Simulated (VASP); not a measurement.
# LaIr2 (Fm-3m) in VASP: single point with PBE

Aim: the single point of LaIr2 with PBE.

Everything below comes from runs of VASP 6.6.1. Logs are shortened: lines on timing, memory, paths and dates and some standing lists are left out, and cuts for length are marked.

## 1. The cell of the first run

The structure is cubic, space group Fm-3m (No. 225). Conventional cell: a = 6.505 Å, b = 6.505 Å, c = 6.505 Å, α = 90.00°, β = 90.00°, γ = 90.00°. La (site symmetry m-3m) has 8 Ir at 2.82 Å within 3.7 Å. Within 3.7 Å of Ir (site symmetry -43m) lie 4 La at 2.82 Å and 6 Ir at 3.25 Å.

## 2. Single point, PBE

The input, POSCAR:

```
LaIr2
1.0
    0.0000000000      3.2524241814      3.2524241814
    3.2524241814      0.0000000000      3.2524241814
    3.2524241814      3.2524241814      0.0000000000
La Ir
1 2
Direct
    0.0000000000      0.0000000000      0.0000000000
    0.2500000000      0.2500000000      0.2500000000
    0.7500000000      0.7500000000      0.7500000000
```

The input, INCAR.step1:

```
PREC     = Accurate       # precision mode
ENCUT    = 520            # plane-wave cutoff, eV
EDIFF    = 1E-6           # SCF threshold, eV
ISMEAR   = 0              # smearing method
SIGMA    = 0.1            # smearing width, eV
LREAL    = False          # projectors in reciprocal space
LASPH    = True           # aspherical terms in the spheres
NELM     = 100            # most SCF steps
ALGO     = Normal         # electronic algorithm
ISIF     = 2              # what is computed and relaxed
LWAVE    = False          # write WAVECAR
LCHARG   = True           # write CHGCAR
LMAXMIX  = 6              # l up to which the mixer works
GGA      = PE             # functional
NBANDS   = 22             # bands
```

The input, KPOINTS.step1:

```
Automatic mesh
0
Gamma
  12 12 12
```

The input, INCAR.step2:

```
PREC     = Accurate       # precision mode
ENCUT    = 520            # plane-wave cutoff, eV
EDIFF    = 1E-6           # SCF threshold, eV
ISMEAR   = -5             # smearing method
SIGMA    = 0.1            # smearing width, eV
LREAL    = False          # projectors in reciprocal space
LASPH    = True           # aspherical terms in the spheres
NELM     = 100            # most SCF steps
ALGO     = Normal         # electronic algorithm
ISIF     = 2              # what is computed and relaxed
LWAVE    = False          # write WAVECAR
LCHARG   = False          # write CHGCAR
LMAXMIX  = 6              # l up to which the mixer works
GGA      = PE             # functional
LORBIT   = 11             # projections on sites
NBANDS   = 22             # bands
NEDOS    = 2001           # points of the DOS
ICHARG   = 11             # starting density
```

The input, KPOINTS.step2:

```
Automatic mesh
0
Gamma
  18 18 18
```

Potentials or basis: VASP PAW PBE potentials, release 64 (La, Ir).

Command:

```
$ cat potpaw_PBE.64/La/POTCAR potpaw_PBE.64/Ir/POTCAR > POTCAR
$ cp INCAR.step1 INCAR
$ cp KPOINTS.step1 KPOINTS
$ mpirun -np 1 vasp_std > vasp.out
$ cp INCAR.step2 INCAR
$ cp KPOINTS.step2 KPOINTS
$ mpirun -np 1 vasp_std > vasp.out
```

OUTCAR:

```text
PREC = Accurate
   ENCUT = 520
   EDIFF = 1E-6
   ISMEAR = -5
   LREAL = False
   LASPH = True
   NELM = 100
   ISIF = 2
   GGA = PE
   LORBIT = 11
   ICHARG = 11

 ion  position               nearest neighbor table
   1  0.000  0.000  0.000-   3 2.82   3 2.82   3 2.82   2 2.82   2 2.82   2 2.82   3 2.82   2 2.82

   2  0.250  0.250  0.250-   1 2.82   1 2.82   1 2.82   1 2.82   3 3.25   3 3.25   3 3.25   3 3.25
                             3 3.25   3 3.25
   3  0.750  0.750  0.750-   1 2.82   1 2.82   1 2.82   1 2.82   2 3.25   2 3.25   2 3.25   2 3.25
                             2 3.25   2 3.25

  LATTYP: Found a face centered cubic cell.
 ALAT       =     6.5048483628

  Lattice vectors:

 A1 = (   0.0000000000,   3.2524241814,   3.2524241814)
 A2 = (   3.2524241814,   0.0000000000,   3.2524241814)
 A3 = (   3.2524241814,   3.2524241814,   0.0000000000)

Analysis of symmetry for initial positions (statically):
=====================================================================
 Subroutine PRICEL returns:
 Original cell was already a primitive cell.

 Routine SETGRP: Setting up the symmetry group for a
 face centered cubic supercell.

 Subroutine GETGRP returns: Found 48 space group operations
 (whereof 48 operations were pure point group operations)
 out of a pool of 48 trial point group operations.

The static configuration has the point symmetry O_h .

Analysis of symmetry for dynamics (positions and initial velocities):
=====================================================================
 Subroutine PRICEL returns:
 Original cell was already a primitive cell.

 Routine SETGRP: Setting up the symmetry group for a
 face centered cubic supercell.

 Subroutine GETGRP returns: Found 48 space group operations
 (whereof 48 operations were pure point group operations)
 out of a pool of 48 trial point group operations.

The dynamic configuration has the point symmetry O_h .

 Subroutine INISYM returns: Found 48 space group operations
 (whereof 48 operations are pure point group operations),
 and found     1 'primitive' translations

----------------------------------------------------------------------------------------

                                     Primitive cell

  volume of cell :      68.8100

  direct lattice vectors                    reciprocal lattice vectors
     0.000000000  3.252424181  3.252424181    -0.153731485  0.153731485  0.153731485
     3.252424181  0.000000000  3.252424181     0.153731485 -0.153731485  0.153731485
     3.252424181  3.252424181  0.000000000     0.153731485  0.153731485 -0.153731485

  length of vectors
     4.599622388  4.599622388  4.599622388     0.266270743  0.266270743  0.266270743

  position of ions in fractional coordinates (direct lattice)
     0.000000000  0.000000000  0.000000000
     0.250000000  0.250000000  0.250000000
     0.750000000  0.750000000  0.750000000

  ion indices of the primitive-cell ions
   primitive index   ion index
                 1           1
                 2           2
                 3           3

----------------------------------------------------------------------------------------

 KPOINTS: Automatic mesh

Automatic generation of k-mesh.
 Grid dimensions read from file:
 generate k-points for:   18   18   18

 Generating k-lattice:

  Cartesian coordinates                     Fractional coordinates (reciprocal lattice)
    -0.008540638  0.008540638  0.008540638     0.055555556  0.000000000  0.000000000
     0.008540638 -0.008540638  0.008540638     0.000000000  0.055555556  0.000000000
     0.008540638  0.008540638 -0.008540638     0.000000000  0.000000000  0.055555556

  Length of vectors
     0.014792819  0.014792819  0.014792819

  Shift w.r.t. Gamma in fractional coordinates (k-lattice)
     0.000000000  0.000000000  0.000000000

 TETIRR: Found    806 inequivalent tetrahedra from    34992

 Subroutine IBZKPT returns following result:
 ===========================================

 Found    195 irreducible k-points:

 Following reciprocal coordinates:
            Coordinates               Weight
  0.000000  0.000000  0.000000      1.000000
  0.055556  0.000000  0.000000      8.000000
  0.111111  0.000000  0.000000      8.000000
  0.166667  0.000000  0.000000      8.000000
  0.222222  0.000000  0.000000      8.000000
  0.277778  0.000000  0.000000      8.000000
[... 16 lines left out ...]
 -0.277778  0.055556  0.000000     24.000000
 -0.222222  0.055556  0.000000     24.000000
 [... further k-points ...]
   k-points           NKPTS =    195   k-points in BZ     NKDIM =    195   number of bands    NBANDS=     22
   number of dos      NEDOS =   2001   number of ions     NIONS =      3
   total plane-waves  NPLWV =  46656
   dimension x,y,z NGX =    36 NGY =   36 NGZ =   36
   dimension x,y,z NGXF=    72 NGYF=   72 NGZF=   72
   ions per type =               1   2
   NGX,Y,Z   is equivalent  to a cutoff of  13.01, 13.01, 13.01 a.u.
   NGXF,Y,Z  is equivalent  to a cutoff of  26.02, 26.02, 26.02 a.u.
 SYSTEM =  unknown system
   PREC   = accura    normal or accurate (medium, high low for compatibility)
   ISTART =      0    job   : 0-new  1-cont  2-samecut
   ICHARG =     11    charge: 1-file 2-atom 10-const
   ISPIN  =      1    spin polarized calculation?
   LNONCOLLINEAR =      F non collinear calculations
   LSORBIT =      F    spin-orbit coupling
   LASPH  =      T    aspherical Exc in radial PAW
   ENCUT  =  520.0 eV  38.22 Ry    6.18 a.u.   8.55  8.55  8.55*2*pi/ulx,y,z
   NELM   =    100;   NELMIN=  2; NELMDL=  0     # of ELM steps
   EDIFF  = 0.1E-05   stopping-criterion for ELM
   LREAL  =      F    real-space projection
   EDIFFG = 0.1E-04   stopping-criterion for IOM
   NSW    =      0    number of steps for IOM
   IBRION =     -1    ionic relax: 0-MD 1-quasi-New 2-CG
   NFREE  =      0    steps in history (QN), initial steepest desc. (CG)
   ISIF   =      2    stress and relaxation
   ISYM   =      2    0-nonsym 1-usesym 2-fastsym
   POTIM  = 0.5000    time-step for ionic-motion
   TEBEG  =    0.0;   TEEND  =   0.0 temperature during run
   PSTRESS=    0.0 pullay stress
   NELECT =      29.0000    total number of electrons
   NUPDOWN=      -1.0000    fix difference up-down
   EMIN   =  10.00;   EMAX   =-10.00  energy-range for DOS
   EFERMI =   0.00;   METHOD = LEGACY
   ISMEAR =    -5;   SIGMA  =   0.10  broadening in eV -4-tet -1-fermi 0-gaus
   EFERMI_NEDOS =   21; number of points for ismear=-14 and -15
   IALGO  =     38    algorithm
   IMIX   =      4    mixing-type and parameters
     AMIX     =   0.40;   BMIX     =  1.00
     AMIX_MAG =   1.60;   BMIX_MAG =  1.00
  volume/ion in A,a.u.               =      22.94       154.78
  Fermi-wavevector in a.u.,A,eV,Ry     =   1.227412  2.319472 20.497720  1.506540
  Thomas-Fermi vector in A             =   2.362376
   LORBIT       =     11    0 simple, 1 ext, 2 COOP (PROOUT), +10 PAW based schemes
   GGA     = PE    functional components
   LHFCALC =     F    Hartree Fock is set to
   AEXX    =    0.0000 exact exchange contribution
   IVDW    =     0    specifies the selected vdW correction
   LEPSILON=     F    determine dielectric tensor
   LRPA    =     F    only Hartree local field effects (RPA)
 non-spin polarized calculation
 Fermi weights with tetrahedron method with Bloechl corrections
  energy-cutoff  :      520.00
  volume of cell :       68.81
 maximum number of plane-waves:      1874
 NGX is ok and might be reduce to    36

 number of electron      29.0000000 magnetization

 Free energy of the ion-electron system (eV)
  ---------------------------------------------------
  ext. energy  EPLUGINS =         0.00000000
  ---------------------------------------------------
  free energy    TOTEN  =       -20.78385231 eV

  energy without entropy =      -20.78385231  energy(sigma->0) =      -20.78385231

 E-fermi :   6.5819     XC(G=0): -11.1086

 val. band max:        6.6579742210   @ k =   0.1667   0.0000   0.0000
 cond. band min:       6.5903019562   @ k =  -0.4444   0.3333   0.0556
 fundamental gap:     -0.0676722648
 Fermi energy:         6.5819271772

 k-point     1 :       0.0000    0.0000    0.0000
  band No.  band energies     occupation
      1     -24.0563      2.00000
      2      -8.2400      2.00000
      3      -8.2400      2.00000
      4      -8.2400      2.00000
      5       1.6133      2.00000
      6       3.1033      2.00000
[... 14 lines left out ...]
     21      10.7661      0.00000
     22      10.7662      0.00000

 k-point     2 :       0.0556    0.0000    0.0000
  band No.  band energies     occupation
      1     -24.0553      2.00000
      2      -8.2475      2.00000
      3      -8.2393      2.00000
      4      -8.2393      2.00000
      5       1.6705      2.00000
      6       3.1216      2.00000
[... 14 lines left out ...]
     21      10.7741      0.00000
     22      10.7896      0.00000

 k-point     3 :       0.1111    0.0000    0.0000
  band No.  band energies     occupation
      1     -24.0524      2.00000
      2      -8.2688      2.00000
      3      -8.2371      2.00000
      4      -8.2371      2.00000
      5       1.8373      2.00000
      6       3.1763      2.00000
[... 14 lines left out ...]
     21      10.7957      0.00000
     22      10.8711      0.00000

 k-point     4 :       0.1667    0.0000    0.0000
  band No.  band energies     occupation
      1     -24.0480      2.00000
      2      -8.3005      2.00000
      3      -8.2339      2.00000
      4      -8.2339      2.00000
      5       2.0989      2.00000
      6       3.2674      2.00000
[... 14 lines left out ...]
     21      10.8262      0.00000
     22      11.0131      0.00000

 k-point     5 :       0.2222    0.0000    0.0000
  band No.  band energies     occupation
      1     -24.0427      2.00000
      2      -8.3379      2.00000
      3      -8.2299      2.00000
      4      -8.2299      2.00000
      5       2.4283      2.00000
      6       3.3942      2.00000
[... 417 lines left out ...]
 k-point    22 :      -0.3333    0.0556    0.0000
  band No.  band energies     occupation
      1     -24.0294      2.00000
      2      -8.4188      2.00000
      3      -8.2250      2.00000
      4      -8.2205      2.00000
      5       3.2040      2.00000
      6       3.7686      2.00000
[... 14 lines left out ...]
     21      10.9089      0.00000
     22      11.0919      0.00000

 k-point    23 :      -0.2778    0.0556    0.0000
  band No.  band energies     occupation
      1     -24.0345      2.00000
      2      -8.3881      2.00000
      3      -8.2275      2.00000
      4      -8.2244      2.00000
      5       2.9246      2.00000
      6       3.5831      2.00000
[... 14 lines left out ...]
     21      10.8927      0.00000
     22      11.0886      0.00000

 k-point    24 :      -0.2222    0.0556    0.0000
  band No.  band energies     occupation
      1     -24.0401      2.00000
      2      -8.3525      2.00000
      3      -8.2303      2.00000
      4      -8.2286      2.00000
      5       2.5860      2.00000
      6       3.4226      2.00000
[... 14 lines left out ...]
     21      10.8739      0.00000
     22      11.0853      0.00000

 [... further k-points ...]

------------------------ aborting loop because EDIFF is reached ----------------------------------------

  FORCE on cell =-STRESS in cart. coord.  units (eV):
  Direction    XX          YY          ZZ          XY          YZ          ZX
  --------------------------------------------------------------------------------------
  -------------------------------------------------------------------------------------
  Total        0.1293464      0.1293464      0.1293464     -0.0000000      0.0000000     -0.0000000
  in kB        3.0117123      3.0117123      3.0117123     -0.0000000      0.0000000     -0.0000000
  external PRESSURE =       3.0117123 kB  Pullay stress =       0.0000000 kB

 VOLUME and BASIS-vectors are now :
 -----------------------------------------------------------------------------
  energy-cutoff  :      520.00
  volume of cell :       68.81
      direct lattice vectors                 reciprocal lattice vectors
     0.000000000  3.252424181  3.252424181    -0.153731485  0.153731485  0.153731485
     3.252424181  0.000000000  3.252424181     0.153731485 -0.153731485  0.153731485
     3.252424181  3.252424181  0.000000000     0.153731485  0.153731485 -0.153731485

 POSITION                                       TOTAL-FORCE (eV/Angst)
 -----------------------------------------------------------------------------------
      0.00000      0.00000      0.00000        -0.000000      0.000000     -0.000000
      1.62621      1.62621      1.62621         0.000000      0.000000     -0.000000
      4.87864      4.87864      4.87864        -0.000000     -0.000000      0.000000
 -----------------------------------------------------------------------------------
    total drift:                                0.000000      0.000000      0.000000

  FREE ENERGIE OF THE ION-ELECTRON SYSTEM (eV)
  ---------------------------------------------------
  free  energy   TOTEN  =       -20.7838523133 eV

  energy  without entropy=      -20.7838523133  energy(sigma->0) =      -20.78385231

 total charge

# of ion       s       p       d       f       tot
--------------------------------------------------
    1        2.079   5.539   1.098   0.330   9.046
    2        0.620   0.230   7.243   0.000   8.093
    3        0.620   0.230   7.243   0.000   8.093
--------------------------------------------------
tot          3.318   5.999  15.585   0.330  25.233
```

Run time: 5.1 min. Hardware: 1 thread of AMD EPYC 9R14 (Zen 4), shared host; peak memory 0.43 GiB.

Results:

```
Valence electrons inside the program's atomic spheres : La 9.05; Ir 8.09
```

Caveat: spin-orbit coupling is left out, which moves the levels of the heavy elements; tetrahedron occupations give inexact forces and stress in metals.
